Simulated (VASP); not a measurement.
# InAg3 (Pm-3m) in VASP: single point with PBEsol

Aim: the single point of InAg3 with PBEsol.

Everything below comes from runs of VASP 6.6.1. Logs are shortened: lines on timing, memory, paths and dates and some standing lists are left out, and cuts for length are marked.

### 1 The cell of the first run

The structure is cubic, space group Pm-3m (No. 221). Conventional cell: a = 4.210 Å, b = 4.210 Å, c = 4.210 Å, α = 90.00°, β = 90.00°, γ = 90.00°. In (site symmetry m-3m) has 12 Ag at 2.98 Å within 3.9 Å. Within 3.9 Å of Ag (site symmetry 4/mmm) lie 4 In at 2.98 Å and 8 Ag at 2.98 Å.

### 2 Single point, PBEsol

Contents of INCAR:

```
SYSTEM = InAg3
ALGO     = Normal         ! electronic algorithm
EDIFF    = 1E-7           ! SCF threshold, eV
ENCUT    = 520            ! plane-wave cutoff, eV
GGA      = PS             ! functional
ISIF     = 2              ! what is computed and relaxed
ISMEAR   = 0              ! smearing method
LASPH    = .TRUE.         ! aspherical terms in the spheres
LCHARG   = .FALSE.        ! write CHGCAR
LREAL    = .FALSE.        ! projectors in reciprocal space
LWAVE    = .FALSE.        ! write WAVECAR
NBANDS   = 31             ! bands
NELM     = 100            ! most SCF steps
PREC     = Accurate       ! precision mode
SIGMA    = 0.0673         ! smearing width, eV
```

Contents of KPOINTS:

```
k-points
0
G
  4 4 4
  0 0 0
```

Contents of POSCAR:

```
InAg3
1.0
    4.2103809300      0.0000000000      0.0000000000
    0.0000000000      4.2103809300      0.0000000000
    0.0000000000      0.0000000000      4.2103809300
In Ag
1 3
Direct
    0.0000000000      0.0000000000      0.0000000000
    0.0000000000      0.5000000000      0.5000000000
    0.5000000000      0.0000000000      0.5000000000
    0.5000000000      0.5000000000      0.0000000000
```

Potentials or basis: VASP PAW PBE potentials, release 64 (In_d, Ag).

Launch:

```bash
> cat potpaw_PBE.64/In_d/POTCAR potpaw_PBE.64/Ag/POTCAR > POTCAR
> mpirun -np 1 vasp_std > vasp.out
```

OUTCAR:

```text
SYSTEM = InAg3
   EDIFF = 1E-7
   ENCUT = 520
   GGA = PS
   ISIF = 2
   ISMEAR = 0
   LASPH = .TRUE.
   LREAL = .FALSE.
   NELM = 100
   PREC = Accurate

 ion  position               nearest neighbor table
   1  0.000  0.000  0.000-   2 2.98   3 2.98   4 2.98   2 2.98   3 2.98   2 2.98   4 2.98   2 2.98
                             3 2.98   4 2.98   3 2.98   4 2.98
   2  0.000  0.500  0.500-   1 2.98   3 2.98   4 2.98   1 2.98   4 2.98   1 2.98   3 2.98   1 2.98
                             3 2.98   4 2.98   4 2.98   3 2.98
   3  0.500  0.000  0.500-   1 2.98   2 2.98   4 2.98   1 2.98   4 2.98   2 2.98   4 2.98   4 2.98
                             1 2.98   2 2.98   1 2.98   2 2.98
   4  0.500  0.500  0.000-   1 2.98   2 2.98   3 2.98   2 2.98   3 2.98   1 2.98   3 2.98   3 2.98
                             1 2.98   2 2.98   2 2.98   1 2.98

  LATTYP: Found a simple cubic cell.
 ALAT       =     4.2103809300

  Lattice vectors:

 A1 = (   4.2103809300,   0.0000000000,   0.0000000000)
 A2 = (   0.0000000000,   4.2103809300,   0.0000000000)
 A3 = (   0.0000000000,   0.0000000000,   4.2103809300)

Analysis of symmetry for initial positions (statically):
=====================================================================
 Subroutine PRICEL returns:
 Original cell was already a primitive cell.

 Routine SETGRP: Setting up the symmetry group for a
 simple cubic supercell.

 Subroutine GETGRP returns: Found 48 space group operations
 (whereof 48 operations were pure point group operations)
 out of a pool of 48 trial point group operations.

The static configuration has the point symmetry O_h .

Analysis of symmetry for dynamics (positions and initial velocities):
=====================================================================
 Subroutine PRICEL returns:
 Original cell was already a primitive cell.

 Routine SETGRP: Setting up the symmetry group for a
 simple cubic supercell.

 Subroutine GETGRP returns: Found 48 space group operations
 (whereof 48 operations were pure point group operations)
 out of a pool of 48 trial point group operations.

The dynamic configuration has the point symmetry O_h .

 Subroutine INISYM returns: Found 48 space group operations
 (whereof 48 operations are pure point group operations),
 and found     1 'primitive' translations

----------------------------------------------------------------------------------------

                                     Primitive cell

  volume of cell :      74.6387

  direct lattice vectors                    reciprocal lattice vectors
     4.210380930  0.000000000  0.000000000     0.237508201  0.000000000  0.000000000
     0.000000000  4.210380930  0.000000000     0.000000000  0.237508201  0.000000000
     0.000000000  0.000000000  4.210380930     0.000000000  0.000000000  0.237508201

  length of vectors
     4.210380930  4.210380930  4.210380930     0.237508201  0.237508201  0.237508201

  position of ions in fractional coordinates (direct lattice)
     0.000000000  0.000000000  0.000000000
     0.000000000  0.500000000  0.500000000
     0.500000000  0.000000000  0.500000000
     0.500000000  0.500000000  0.000000000

  ion indices of the primitive-cell ions
   primitive index   ion index
                 1           1
                 2           2
                 3           3
                 4           4

----------------------------------------------------------------------------------------

 KPOINTS: k-points

Automatic generation of k-mesh.
 Grid dimensions read from file:
 generate k-points for:    4    4    4

 Generating k-lattice:

  Cartesian coordinates                     Fractional coordinates (reciprocal lattice)
     0.059377050  0.000000000  0.000000000     0.250000000  0.000000000  0.000000000
     0.000000000  0.059377050  0.000000000     0.000000000  0.250000000  0.000000000
     0.000000000  0.000000000  0.059377050     0.000000000  0.000000000  0.250000000

  Length of vectors
     0.059377050  0.059377050  0.059377050

  Shift w.r.t. Gamma in fractional coordinates (k-lattice)
     0.000000000  0.000000000  0.000000000

 Subroutine IBZKPT returns following result:
 ===========================================

 Found     10 irreducible k-points:

 Following reciprocal coordinates:
            Coordinates               Weight
  0.000000  0.000000  0.000000      1.000000
  0.250000  0.000000  0.000000      6.000000
  0.500000  0.000000  0.000000      3.000000
  0.250000  0.250000  0.000000     12.000000
  0.500000  0.250000  0.000000     12.000000
  0.500000  0.500000  0.000000      3.000000
  0.250000  0.250000  0.250000      8.000000
  0.500000  0.250000  0.250000     12.000000
  0.500000  0.500000  0.250000      6.000000
  0.500000  0.500000  0.500000      1.000000
   k-points           NKPTS =     10   k-points in BZ     NKDIM =     10   number of bands    NBANDS=     31
   number of dos      NEDOS =    301   number of ions     NIONS =      4
   total plane-waves  NPLWV =  32768
   dimension x,y,z NGX =    32 NGY =   32 NGZ =   32
   dimension x,y,z NGXF=    64 NGYF=   64 NGZF=   64
   ions per type =               1   3
   NGX,Y,Z   is equivalent  to a cutoff of  12.64, 12.64, 12.64 a.u.
   NGXF,Y,Z  is equivalent  to a cutoff of  25.27, 25.27, 25.27 a.u.
 SYSTEM =  InAg3
   PREC   = accura    normal or accurate (medium, high low for compatibility)
   ISTART =      0    job   : 0-new  1-cont  2-samecut
   ICHARG =      2    charge: 1-file 2-atom 10-const
   ISPIN  =      1    spin polarized calculation?
   LNONCOLLINEAR =      F non collinear calculations
   LSORBIT =      F    spin-orbit coupling
   LASPH  =      T    aspherical Exc in radial PAW
   ENCUT  =  520.0 eV  38.22 Ry    6.18 a.u.   7.83  7.83  7.83*2*pi/ulx,y,z
   NELM   =    100;   NELMIN=  2; NELMDL= -5     # of ELM steps
   EDIFF  = 0.1E-06   stopping-criterion for ELM
   LREAL  =      F    real-space projection
   EDIFFG = 0.1E-05   stopping-criterion for IOM
   NSW    =      0    number of steps for IOM
   IBRION =     -1    ionic relax: 0-MD 1-quasi-New 2-CG
   NFREE  =      0    steps in history (QN), initial steepest desc. (CG)
   ISIF   =      2    stress and relaxation
   ISYM   =      2    0-nonsym 1-usesym 2-fastsym
   POTIM  = 0.5000    time-step for ionic-motion
   TEBEG  =    0.0;   TEEND  =   0.0 temperature during run
   PSTRESS=    0.0 pullay stress
   NELECT =      46.0000    total number of electrons
   NUPDOWN=      -1.0000    fix difference up-down
   EMIN   =  10.00;   EMAX   =-10.00  energy-range for DOS
   EFERMI =   0.00;   METHOD = LEGACY
   ISMEAR =     0;   SIGMA  =   0.07  broadening in eV -4-tet -1-fermi 0-gaus
   EFERMI_NEDOS =   21; number of points for ismear=-14 and -15
   IALGO  =     38    algorithm
   IMIX   =      4    mixing-type and parameters
     AMIX     =   0.40;   BMIX     =  1.00
     AMIX_MAG =   1.60;   BMIX_MAG =  1.00
  volume/ion in A,a.u.               =      18.66       125.92
  Fermi-wavevector in a.u.,A,eV,Ry     =   1.393176  2.632721 26.408091  1.940940
  Thomas-Fermi vector in A             =   2.516848
   LORBIT       =      0    0 simple, 1 ext, 2 COOP (PROOUT), +10 PAW based schemes
   GGA     = PS    functional components
   LHFCALC =     F    Hartree Fock is set to
   AEXX    =    0.0000 exact exchange contribution
   IVDW    =     0    specifies the selected vdW correction
   LEPSILON=     F    determine dielectric tensor
   LRPA    =     F    only Hartree local field effects (RPA)
 non-spin polarized calculation
 Gauss-broadening in eV      SIGMA  =   0.07
  energy-cutoff  :      520.00
  volume of cell :       74.64
 maximum number of plane-waves:      2040
 NGX is ok and might be reduce to    32
   NGX = 15   NGY = 15   NGZ = 15

 number of electron      46.0000041 magnetization

 Free energy of the ion-electron system (eV)
  ---------------------------------------------------
  ext. energy  EPLUGINS =         0.00000000
  ---------------------------------------------------
  free energy    TOTEN  =       -13.09836474 eV

  energy without entropy =      -13.09083663  energy(sigma->0) =      -13.09460068

 E-fermi :   8.5808     XC(G=0): -11.9611

 val. band max:        8.5174259831   @ k =   0.5000   0.2500   0.0000
 cond. band min:       8.6253347065   @ k =   0.5000   0.2500   0.2500
 fundamental gap:      0.1079087233
 Fermi energy:         8.5808147691

 k-point     1 :       0.0000    0.0000    0.0000
  band No.  band energies     occupation
      1      -6.0542      2.00000
      2      -6.0542      2.00000
      3      -6.0231      2.00000
      4      -6.0231      2.00000
      5      -6.0231      2.00000
      6      -0.5679      2.00000
[... 23 lines left out ...]
     30      16.4493      0.00000
     31      17.6122      0.00000

 k-point     2 :       0.2500    0.0000    0.0000
  band No.  band energies     occupation
      1      -6.0438      2.00000
      2      -6.0201      2.00000
      3      -6.0188      2.00000
      4      -6.0157      2.00000
      5      -6.0157      2.00000
      6      -0.0068      2.00000
[... 23 lines left out ...]
     30      15.8584      0.00000
     31      16.3049      0.00000

 k-point     3 :       0.5000    0.0000    0.0000
  band No.  band energies     occupation
      1      -6.0334      2.00000
      2      -6.0172      2.00000
      3      -6.0083      2.00000
      4      -6.0083      2.00000
      5      -5.9834      2.00000
      6       1.1289      2.00000
[... 23 lines left out ...]
     30      14.5725      0.00000
     31      20.1085      0.00000

 k-point     4 :       0.2500    0.2500    0.0000
  band No.  band energies     occupation
      1      -6.0317      2.00000
      2      -6.0161      2.00000
      3      -6.0151      2.00000
      4      -6.0129      2.00000
      5      -5.9971      2.00000
      6       0.5014      2.00000
[... 159 lines left out ...]
     30      18.0101      0.00000
     31      18.9110      0.00000

 k-point     9 :       0.5000    0.5000    0.2500
  band No.  band energies     occupation
      1      -6.0513      2.00000
      2      -6.0306      2.00000
      3      -6.0306      2.00000
      4      -5.9796      2.00000
      5      -5.9480      2.00000
      6       1.2979      2.00000
[... 23 lines left out ...]
     30      20.0144      0.00000
     31      20.0144      0.00000

 k-point    10 :       0.5000    0.5000    0.5000
  band No.  band energies     occupation
      1      -6.0535      2.00000
      2      -6.0535      2.00000
      3      -6.0535      2.00000
      4      -5.9536      2.00000
      5      -5.9536      2.00000
      6       1.0302      2.00000
[... 23 lines left out ...]
     30      21.7944      0.00000
     31      21.7944      0.00000

------------------------ aborting loop because EDIFF is reached ----------------------------------------

  FORCE on cell =-STRESS in cart. coord.  units (eV):
  Direction    XX          YY          ZZ          XY          YZ          ZX
  --------------------------------------------------------------------------------------
  -------------------------------------------------------------------------------------
  Total       -1.8590678     -1.8590678     -1.8590678     -0.0000000     -0.0000000     -0.0000000
  in kB      -39.9063167    -39.9063167    -39.9063167     -0.0000000     -0.0000000     -0.0000000
  external PRESSURE =     -39.9063167 kB  Pullay stress =       0.0000000 kB

 VOLUME and BASIS-vectors are now :
 -----------------------------------------------------------------------------
  energy-cutoff  :      520.00
  volume of cell :       74.64
      direct lattice vectors                 reciprocal lattice vectors
     4.210380930  0.000000000  0.000000000     0.237508201  0.000000000  0.000000000
     0.000000000  4.210380930  0.000000000     0.000000000  0.237508201  0.000000000
     0.000000000  0.000000000  4.210380930     0.000000000  0.000000000  0.237508201

 POSITION                                       TOTAL-FORCE (eV/Angst)
 -----------------------------------------------------------------------------------
      0.00000      0.00000      0.00000         0.000000      0.000000      0.000000
      0.00000      2.10519      2.10519         0.000000      0.000000      0.000000
      2.10519      0.00000      2.10519         0.000000      0.000000      0.000000
      2.10519      2.10519      0.00000         0.000000      0.000000      0.000000
 -----------------------------------------------------------------------------------
    total drift:                                0.000000     -0.000000     -0.000000

  FREE ENERGIE OF THE ION-ELECTRON SYSTEM (eV)
  ---------------------------------------------------
  free  energy   TOTEN  =       -13.0983647427 eV

  energy  without entropy=      -13.0908366256  energy(sigma->0) =      -13.09460068
```

It took 8.6 s on 1 thread of Intel Xeon 6975P-C (Granite Rapids), shared host; peak memory 0.18 GiB.

What came out:

* Free energy: -13.0984 eV
* Pressure: -4.0 GPa
* Band gap on the k mesh: zero (band 23 reaches 11.67 eV, above the bottom of band 24 at 6.69 eV)

Caveat: the k points lie up to 0.37 Å⁻¹ apart; the PAW data sets were made with another functional, which shifts forces and pressure a little; spin-orbit coupling is left out, which moves the levels of the heavy elements.
